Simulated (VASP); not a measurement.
# LuSb: the relaxed cell at several levels of theory, part 2 of 2

How much does the relaxed cell of LuSb depend on the functional? The starting structure is a computed structure from the Materials Project. The first relaxation on each setting starts from this cell expanded by 3 % in volume.

VASP 6.6.1.

Results so far: PBEsol 27.07 Å³ an atom; LDA 26.30 Å³ an atom; PBE 28.30 Å³ an atom.

## (5) Relaxation with PBEsol + D3(BJ)

Level of this step: PBEsol with D3(BJ), 4f electrons in the core; plane waves and PAW (Lu_3, Sb) (VASP).

D3 with Becke-Johnson damping keeps a finite attraction at short range. This run starts from the cell of an earlier relaxation, which isn't shown; the restart sets up the plane waves anew.

File INCAR:

```
SYSTEM = LuSb
PREC = Accurate
ENCUT = 450
EDIFF = 1E-06
NELM = 100
ISMEAR = 1
SIGMA = 0.15
LREAL = .FALSE.
ALGO = Normal
GGA = PS
IVDW = 12
NBANDS = 13
LORBIT = 11
LWAVE = .FALSE.
LCHARG = .FALSE.
KPAR = 4
IBRION = 2
NSW = 50
ISIF = 3
EDIFFG = -0.004
```

File POSCAR:

```
LuSb
1.0
    0.0000000000      2.9619694144      2.9619694144
    2.9619694144      0.0000000000      2.9619694144
    2.9619694144      2.9619694144      0.0000000000
Lu Sb
1 1
Direct
    0.0000000000      0.0000000000      0.0000000000
    0.5000000000      0.5000000000      0.5000000000
```

File KPOINTS:

```
Automatic mesh
0
Gamma
12 12 12
0 0 0
```

PAW data sets: Lu_3 and Sb (PBE family, release 64).

Command:

```sh
$ mpirun -np 4 vasp_std
```

The log of the run:

```text
[banner, memory and clock lines left out]
running    4 mpi-ranks, on    1 nodes
[...]
[... a notice as in an earlier step ...]

 LDA part: xc-table for (Slater+PW92), standard interpolation
 POSCAR, INCAR and KPOINTS ok, starting setup
[...]
entering main loop
       N       E                     dE             d eps       ncg     rms          rms(c)
DAV:   1     0.349761505993E+02    0.34976E+02   -0.58768E+03  2808   0.983E+02
DAV:   2    -0.101136059546E+02   -0.45090E+02   -0.42731E+02  3176   0.367E+02
DAV:   3    -0.116183834917E+02   -0.15048E+01   -0.14943E+01  2598   0.456E+01
DAV:   4    -0.116323023575E+02   -0.13919E-01   -0.13893E-01  3170   0.324E+00
[...]
DAV:  10    -0.115043884641E+02    0.15502E-06   -0.11158E-04  3203   0.803E-02    0.795E-02
DAV:  11    -0.115043845786E+02    0.38855E-05   -0.19447E-05  3339   0.607E-02    0.726E-03
DAV:  12    -0.115043846873E+02   -0.10865E-06   -0.54312E-07  1081   0.664E-03
   1 F= -.12475687E+02 E0= -.12475682E+02  d E =-.124757E+02
[...]
N       E                     dE             d eps       ncg     rms          rms(c)
DAV:   1    -0.115035010295E+02    0.88355E-03   -0.85546E-04  1882   0.874E-01    0.415E-02
DAV:   2    -0.115034812726E+02    0.19757E-04   -0.39558E-05  3187   0.943E-02    0.222E-02
DAV:   3    -0.115034712601E+02    0.10012E-04   -0.20357E-05  3018   0.954E-02    0.936E-03
DAV:   4    -0.115034713531E+02   -0.93032E-07   -0.44935E-07  1006   0.609E-03
   2 F= -.12475690E+02 E0= -.12475683E+02  d E =-.246819E-05
 trial-energy change:   -0.000002  1 .order   -0.000002   -0.000012    0.000008
 step:   0.5828(harm=  0.5828)  dis= 0.00000  next Energy=   -12.475691 (dE=-0.339E-05)
[...]
N       E                     dE             d eps       ncg     rms          rms(c)
DAV:   1    -0.115038603960E+02   -0.38914E-03   -0.14344E-04  1882   0.355E-01    0.174E-02
DAV:   2    -0.115038571441E+02    0.32519E-05   -0.67889E-06  3158   0.377E-02    0.952E-03
DAV:   3    -0.115038552563E+02    0.18878E-05   -0.33170E-06  2953   0.380E-02    0.378E-03
DAV:   4    -0.115038552100E+02    0.46361E-07   -0.70811E-08   951   0.264E-03
   3 F= -.12475691E+02 E0= -.12475685E+02  d E =-.406720E-05
[...]
reached required accuracy - stopping structural energy minimisation
```

Wall time 21 s (4 MPI ranks of Intel Xeon Platinum 8488C (Sapphire Rapids), shared host); peak memory 0.81 GiB.

OUTCAR, selected parts (step 5):

```text
 Edisp (eV)   -0.97222

 Edisp (eV)   -0.97184

  Total      -0.00071    -0.00071    -0.00071     0.00000    -0.00000    -0.00000
  in kB      -0.02175    -0.02175    -0.02175     0.00000    -0.00000    -0.00000
  external pressure =       -0.02 kB  Pullay stress =        0.00 kB

 POSITION                                       TOTAL-FORCE (eV/Angst)
 -----------------------------------------------------------------------------------
      0.00000      0.00000      0.00000        -0.000000      0.000000      0.000000
      2.96144      2.96144      2.96144         0.000000      0.000000     -0.000000
 -----------------------------------------------------------------------------------
    total drift:                               -0.000000      0.000000      0.000000

  FREE ENERGIE OF THE ION-ELECTRON SYSTEM (eV)
  ---------------------------------------------------
  free  energy   TOTEN  =       -12.4756911988 eV

  energy  without entropy=      -12.4756728610  energy(sigma->0) =      -12.47568509

[... 2 parts as in an earlier step ...]

[... 2 further parts left out ...]
[key lines of the parts left out:]
E-fermi :   5.5964
```

With PBEsol + D3(BJ) the relaxed cell holds 25.972 Å³ an atom, -7.49 % against the starting cell, with a = 5.923 Å. That is -4.05 % from PBEsol.

## (6) Relaxation with r2SCAN

r2SCAN adds the kinetic-energy density, costs more than a GGA and is run with LASPH. This run starts from the cell of an earlier relaxation, which isn't shown; the restart sets up the plane waves anew.

Edit INCAR of step 5 so:

```diff
@@ -9,4 +9,4 @@
 ALGO = Normal
-GGA = PS
-IVDW = 12
+METAGGA = R2SCAN
+LASPH = .TRUE.
 NBANDS = 13
```

File POSCAR:

```
LuSb
1.0
    0.0000000000      3.0369033035      3.0369033035
    3.0369033035      0.0000000000      3.0369033035
    3.0369033035      3.0369033035      0.0000000000
Lu Sb
1 1
Direct
    0.0000000000      0.0000000000      0.0000000000
    0.5000000000      0.5000000000      0.5000000000
```

KPOINTS is that of step 5.

Command:

```sh
$ mpirun -np 4 vasp_std
```

The log of the run:

```text
[banner, memory and clock lines left out]
running    4 mpi-ranks, on    1 nodes
[...]
[... a notice as in an earlier step ...]

 LDA part: xc-table for (None), standard interpolation
 POSCAR, INCAR and KPOINTS ok, starting setup
[...]
entering main loop
       N       E                     dE             d eps       ncg     rms          rms(c)
DAV:   1    -0.197711582605E+02   -0.19771E+02   -0.59695E+03  2803   0.983E+02
DAV:   2    -0.658778902499E+02   -0.46107E+02   -0.43578E+02  3200   0.383E+02
DAV:   3    -0.675237792675E+02   -0.16459E+01   -0.16356E+01  2656   0.471E+01
DAV:   4    -0.675384030721E+02   -0.14624E-01   -0.14503E-01  3171   0.339E+00
[...]
DAV:  12    -0.662529758703E+02   -0.51145E-05   -0.22577E-07  1081   0.860E-03    0.920E-03
DAV:  13    -0.662529788363E+02   -0.29660E-05   -0.10300E-07   991   0.924E-03    0.527E-04
DAV:  14    -0.662529790536E+02   -0.21726E-06   -0.64566E-08   971   0.626E-03
   1 F= -.66252979E+02 E0= -.66252743E+02  d E =-.662530E+02
[...]
reached required accuracy - stopping structural energy minimisation
```

Wall time 59 s (4 MPI ranks); peak memory 0.76 GiB; 3.5 min of CPU time.

From OUTCAR (step 6):

```text
  Total       -0.0018292     -0.0018292     -0.0018292      0.0000000     -0.0000000      0.0000000
  in kB       -0.0523168     -0.0523168     -0.0523168      0.0000000     -0.0000000      0.0000000
  external PRESSURE =      -0.0523168 kB  Pullay stress =       0.0000000 kB

 POSITION                                       TOTAL-FORCE (eV/Angst)
 -----------------------------------------------------------------------------------
      0.00000      0.00000      0.00000         0.000000      0.000000     -0.000000
      3.03690      3.03690      3.03690        -0.000000     -0.000000      0.000000
 -----------------------------------------------------------------------------------
    total drift:                               -0.000000      0.000000      0.000000

  FREE ENERGIE OF THE ION-ELECTRON SYSTEM (eV)
  ---------------------------------------------------
  free  energy   TOTEN  =       -66.2529790536 eV

  energy  without entropy=      -66.2522715208  energy(sigma->0) =      -66.25274321

[... 2 parts as in an earlier step ...]

[... 2 further parts left out ...]
[key lines of the parts left out:]
E-fermi :   5.3060
```

With r2SCAN the relaxed cell holds 28.009 Å³ an atom, -0.24 % against the starting cell, with a = 6.074 Å. That is +3.48 % from PBEsol.

## (7) Relaxation with r2SCAN + rVV10

rVV10 adds a nonlocal correlation energy for dispersion. This run starts from the cell of an earlier relaxation, which isn't shown; the restart sets up the plane waves anew.

Edit INCAR of step 6 so:

```diff
@@ -10,2 +10,6 @@
 METAGGA = R2SCAN
+LUSE_VDW = .TRUE.
+IVDW_NL = 2
+BPARAM = 11.95
+CPARAM = 0.0093
 LASPH = .TRUE.
```

File POSCAR:

```
LuSb
1.0
    0.0000000000      3.0268781293      3.0268781293
    3.0268781293      0.0000000000      3.0268781293
    3.0268781293      3.0268781293      0.0000000000
Lu Sb
1 1
Direct
    0.0000000000      0.0000000000      0.0000000000
    0.5000000000      0.5000000000      0.5000000000
```

KPOINTS is that of step 6.

Command:

```sh
$ mpirun -np 4 vasp_std
```

The log of the run:

```text
[banner, memory and clock lines left out]
running    4 mpi-ranks, on    1 nodes
[...]
|                                                                             |
|               ----> ADVICE to this user running VASP <----                  |
|                                                                             |
|     You have switched on vdW-DFT.                                           |
|     This routine was written and supplied by Jiri Klimes. We recommend      |
|     that you carefully read and cite the following publications:            |
|       J. Klimes, D.R. Bowler, A. Michelides                                 |
|          J. Phys.: Cond Matt. 22 022201 (2010)                              |
|       J. Klimes, D.R. Bowler, A. Michelides                                 |
|          Phys. Rev. B. 83, 195131 (2011)                                    |
|     and references therein.                                                 |
|                                                                             |

[...]
DAV:  12    -0.658669250713E+02   -0.45184E-05   -0.20253E-07  1081   0.761E-03    0.981E-03
Total rVV10 correction in eV:      0.3841891    20.8481710
Total rVV10 correction in eV:      0.3841891    20.8481710
Total rVV10 correction in eV:      0.3841891    20.8481710
Total rVV10 correction in eV:      0.3841891    20.8481710
DAV:  13    -0.658669281924E+02   -0.31211E-05   -0.92499E-08  1006   0.861E-03    0.687E-04
Total rVV10 correction in eV:      0.3841885    20.8481710
Total rVV10 correction in eV:      0.3841885    20.8481710
Total rVV10 correction in eV:      0.3841885    20.8481710
Total rVV10 correction in eV:      0.3841885    20.8481710
DAV:  14    -0.658669284593E+02   -0.26693E-06   -0.56340E-08   976   0.558E-03
Total rVV10 correction in eV:      0.3841896    20.8481710
Total rVV10 correction in eV:      0.3841896    20.8481710
Total rVV10 correction in eV:      0.3841896    20.8481710
Total rVV10 correction in eV:      0.3841896    20.8481710
Total rVV10 correction in eV:      0.3841892    20.8481710
Total rVV10 correction in eV:      0.3841892    20.8481710
Total rVV10 correction in eV:      0.3841892    20.8481710
Total rVV10 correction in eV:      0.3841892    20.8481710
   1 F= -.65866928E+02 E0= -.65866785E+02  d E =-.658669E+02
[...]
reached required accuracy - stopping structural energy minimisation
```

Run time: 63 s. Hardware: 4 MPI ranks; peak memory 1.2 GiB.

OUTCAR, selected parts (step 7):

```text
  Total       -0.0025732     -0.0025732     -0.0025732      0.0000000      0.0000000     -0.0000000
  in kB       -0.0743299     -0.0743299     -0.0743299      0.0000000      0.0000000     -0.0000000
  external PRESSURE =      -0.0743299 kB  Pullay stress =       0.0000000 kB

 POSITION                                       TOTAL-FORCE (eV/Angst)
 -----------------------------------------------------------------------------------
      0.00000      0.00000      0.00000         0.000000      0.000000      0.000000
      3.02688      3.02688      3.02688         0.000000     -0.000000     -0.000000
 -----------------------------------------------------------------------------------
    total drift:                               -0.000000      0.000000      0.000000

  FREE ENERGIE OF THE ION-ELECTRON SYSTEM (eV)
  ---------------------------------------------------
  free  energy   TOTEN  =       -65.8669284593 eV

  energy  without entropy=      -65.8664987611  energy(sigma->0) =      -65.86678523

[... 2 parts as in an earlier step ...]

[... 2 further parts left out ...]
[key lines of the parts left out:]
E-fermi :   5.3568
```

With r2SCAN + rVV10 the relaxed cell holds 27.732 Å³ an atom, -1.22 % against the starting cell, with a = 6.054 Å. That is +2.46 % from PBEsol.

## (8) Relaxation with optB86b-vdW

optB86b-vdW pairs nonlocal correlation with a less repulsive exchange of B86b form. This run starts from the cell of an earlier relaxation, which isn't shown; the restart sets up the plane waves anew.

Edit INCAR of step 7 so:

```diff
@@ -9,7 +9,7 @@
 ALGO = Normal
-METAGGA = R2SCAN
+GGA = MK
+AGGAC = 0
 LUSE_VDW = .TRUE.
-IVDW_NL = 2
-BPARAM = 11.95
-CPARAM = 0.0093
+PARAM1 = 0.1234
+PARAM2 = 1
 LASPH = .TRUE.
```

File POSCAR:

```
LuSb
1.0
    0.0000000000      3.0241824415      3.0241824415
    3.0241824415      0.0000000000      3.0241824415
    3.0241824415      3.0241824415      0.0000000000
Lu Sb
1 1
Direct
    0.0000000000      0.0000000000      0.0000000000
    0.5000000000      0.5000000000      0.5000000000
```

KPOINTS is that of step 7.

Command:

```sh
$ mpirun -np 4 vasp_std
```

The log of the run:

```text
[banner, memory and clock lines left out]
running    4 mpi-ranks, on    1 nodes
[...]
[... a notice as in an earlier step ...]

 [... a notice as in an earlier step ...]

 LDA part: xc-table for (Slater+PW92), standard interpolation
 POSCAR, INCAR and KPOINTS ok, starting setup
[...]
entering main loop
       N       E                     dE             d eps       ncg     rms          rms(c)
DAV:   1     0.414676917507E+02    0.41468E+02   -0.58828E+03  2823   0.960E+02
DAV:   2    -0.490063039703E+01   -0.46368E+02   -0.43753E+02  3179   0.369E+02
DAV:   3    -0.654476355027E+01   -0.16441E+01   -0.16324E+01  2542   0.449E+01
DAV:   4    -0.656103736797E+01   -0.16274E-01   -0.16141E-01  3272   0.344E+00
[...]
DAV:  10    -0.639267518744E+01   -0.52521E-04   -0.10381E-04  3137   0.750E-02    0.558E-02
DAV:  11    -0.639267949627E+01   -0.43088E-05   -0.31056E-05  3376   0.658E-02    0.110E-02
DAV:  12    -0.639267927934E+01    0.21693E-06   -0.54415E-07  1121   0.111E-02
   1 F= -.63926793E+01 E0= -.63928257E+01  d E =-.639268E+01
[...]
reached required accuracy - stopping structural energy minimisation
```

It took 37 s on 4 MPI ranks; peak memory 1.5 GiB.

From OUTCAR (step 8):

```text
  Total       -0.0015631     -0.0015631     -0.0015631      0.0000000     -0.0000000      0.0000000
  in kB       -0.0452720     -0.0452720     -0.0452720      0.0000000     -0.0000000      0.0000000
  external PRESSURE =      -0.0452720 kB  Pullay stress =       0.0000000 kB

 POSITION                                       TOTAL-FORCE (eV/Angst)
 -----------------------------------------------------------------------------------
      0.00000      0.00000      0.00000         0.000000      0.000000      0.000000
      3.02418      3.02418      3.02418        -0.000000     -0.000000     -0.000000
 -----------------------------------------------------------------------------------
    total drift:                               -0.000000      0.000000      0.000000

  FREE ENERGIE OF THE ION-ELECTRON SYSTEM (eV)
  ---------------------------------------------------
  free  energy   TOTEN  =        -6.3926792793 eV

  energy  without entropy=       -6.3931186673  energy(sigma->0) =       -6.39282574

[... 2 parts as in an earlier step ...]

[... 2 further parts left out ...]
[key lines of the parts left out:]
E-fermi :   5.2325
```

With optB86b-vdW the relaxed cell holds 27.658 Å³ an atom, -1.49 % against the starting cell, with a = 6.048 Å. That is +2.18 % from PBEsol.

## (9) Relaxation with TPSS

TPSS is an older meta-GGA. This run starts from the cell of an earlier relaxation, which isn't shown; the restart sets up the plane waves anew.

Edit INCAR of step 8 so:

```diff
@@ -9,7 +9,3 @@
 ALGO = Normal
-GGA = MK
-AGGAC = 0
-LUSE_VDW = .TRUE.
-PARAM1 = 0.1234
-PARAM2 = 1
+METAGGA = TPSS
 LASPH = .TRUE.
```

File POSCAR:

```
LuSb
1.0
    0.0000000000      3.0374104331      3.0374104331
    3.0374104331      0.0000000000      3.0374104331
    3.0374104331      3.0374104331      0.0000000000
Lu Sb
1 1
Direct
    0.0000000000      0.0000000000      0.0000000000
    0.5000000000      0.5000000000      0.5000000000
```

KPOINTS is that of step 8.

Command:

```sh
$ mpirun -np 4 vasp_std
```

The log of the run:

```text
[... set-up lines as in an earlier step ...]
 entering main loop
       N       E                     dE             d eps       ncg     rms          rms(c)
DAV:   1     0.398842736036E+02    0.39884E+02   -0.63431E+03  2758   0.108E+03
DAV:   2    -0.134090900796E+02   -0.53293E+02   -0.50071E+02  3148   0.418E+02
DAV:   3    -0.159670974327E+02   -0.25580E+01   -0.25173E+01  2869   0.620E+01
DAV:   4    -0.160256963181E+02   -0.58599E-01   -0.58227E-01  3212   0.742E+00
[...]
DAV:  11    -0.205998167250E+02   -0.28772E-04   -0.45494E-05  3068   0.629E-02    0.176E-02
DAV:  12    -0.205998153612E+02    0.13638E-05   -0.50225E-07  1261   0.170E-02    0.332E-03
DAV:  13    -0.205998153064E+02    0.54768E-07   -0.45142E-07  1449   0.907E-03
   1 F= -.20599815E+02 E0= -.20599970E+02  d E =-.205998E+02
[...]
reached required accuracy - stopping structural energy minimisation
```

It took 40 s on 4 MPI ranks; peak memory 0.75 GiB.

Parts of OUTCAR (step 9):

```text
  Total        0.0004156      0.0004156      0.0004156      0.0000000      0.0000000      0.0000000
  in kB        0.0118799      0.0118799      0.0118799      0.0000000      0.0000000      0.0000000
  external PRESSURE =       0.0118799 kB  Pullay stress =       0.0000000 kB

 POSITION                                       TOTAL-FORCE (eV/Angst)
 -----------------------------------------------------------------------------------
      0.00000      0.00000      0.00000        -0.000000     -0.000000     -0.000000
      3.03741      3.03741      3.03741         0.000000      0.000000      0.000000
 -----------------------------------------------------------------------------------
    total drift:                               -0.000000      0.000000      0.000000

  FREE ENERGIE OF THE ION-ELECTRON SYSTEM (eV)
  ---------------------------------------------------
  free  energy   TOTEN  =       -20.5998153064 eV

  energy  without entropy=      -20.6002782269  energy(sigma->0) =      -20.59996961

[... 2 parts as in an earlier step ...]

[... 2 further parts left out ...]
[key lines of the parts left out:]
E-fermi :   5.1831
```

With TPSS the relaxed cell holds 28.023 Å³ an atom, -0.19 % against the starting cell, with a = 6.075 Å. That is +3.53 % from PBEsol.

## (10) All runs side by side

| level | volume (Å³/atom) | against the starting cell (%) | a (Å) | pressure left (GPa) | core minutes |
| --- | --- | --- | --- | --- | --- |
| PBEsol | 27.068 | -3.59 | 6.005 | -0.01 | 3.69 |
| LDA | 26.305 | -6.31 | 5.9481 | 0.0 | 3.93 |
| PBE | 28.304 | 0.81 | 6.095 | 0.01 | 2.27 |
| PBEsol + D3(BJ) | 25.972 | -7.49 | 5.9229 | 0.0 | 3.47 |
| r2SCAN | 28.009 | -0.24 | 6.0738 | -0.01 | 14.9 |
| r2SCAN + rVV10 | 27.732 | -1.22 | 6.0538 | -0.01 | 17.1 |
| optB86b-vdW | 27.658 | -1.49 | 6.0484 | 0.0 | 8.47 |
| TPSS | 28.023 | -0.19 | 6.0748 | 0.0 | 8.33 |

Core minutes are wall time times ranks, summed over the relaxations behind a row (those for a bulk modulus apart), on shared hosts.

## (11) Outcome

```json
{"volume, PBEsol": "27.07 Å³/atom", "volume, LDA": "26.30 Å³/atom", "volume, PBE": "28.30 Å³/atom", "volume, PBEsol + D3(BJ)": "25.97 Å³/atom", "volume, r2SCAN": "28.01 Å³/atom", "volume, r2SCAN + rVV10": "27.73 Å³/atom", "volume, optB86b-vdW": "27.66 Å³/atom", "volume, TPSS": "28.02 Å³/atom"}
```

Across 8 levels the volume of LuSb spans 9.0 %, from 25.97 Å³ an atom (PBEsol + D3(BJ)) to 28.30 Å³ (PBE). Adding D3(BJ) to PBEsol changes the volume by -4.0 %. Adding rVV10 to r2SCAN changes the volume by -1.0 %. LASPH is on in some of these runs and off in others, which adds a little to the differences. All runs keep the symmetry of the start, so they can't find a distortion of lower symmetry. Further runs on this material are not shown.

[Lines on the potential files, build, host, timing and source positions are cut from VASP's logs without a mark.]

[Logs are printed without paths, hosts, clocks, repeated set-up lines and the standing remarks that a program may print on its own settings, such as how far it seeks lower states.]

[Hosts, paths, dates, database ids (printed as entryN), source tags and the programs' standing remarks are cut or masked in the printed files.]
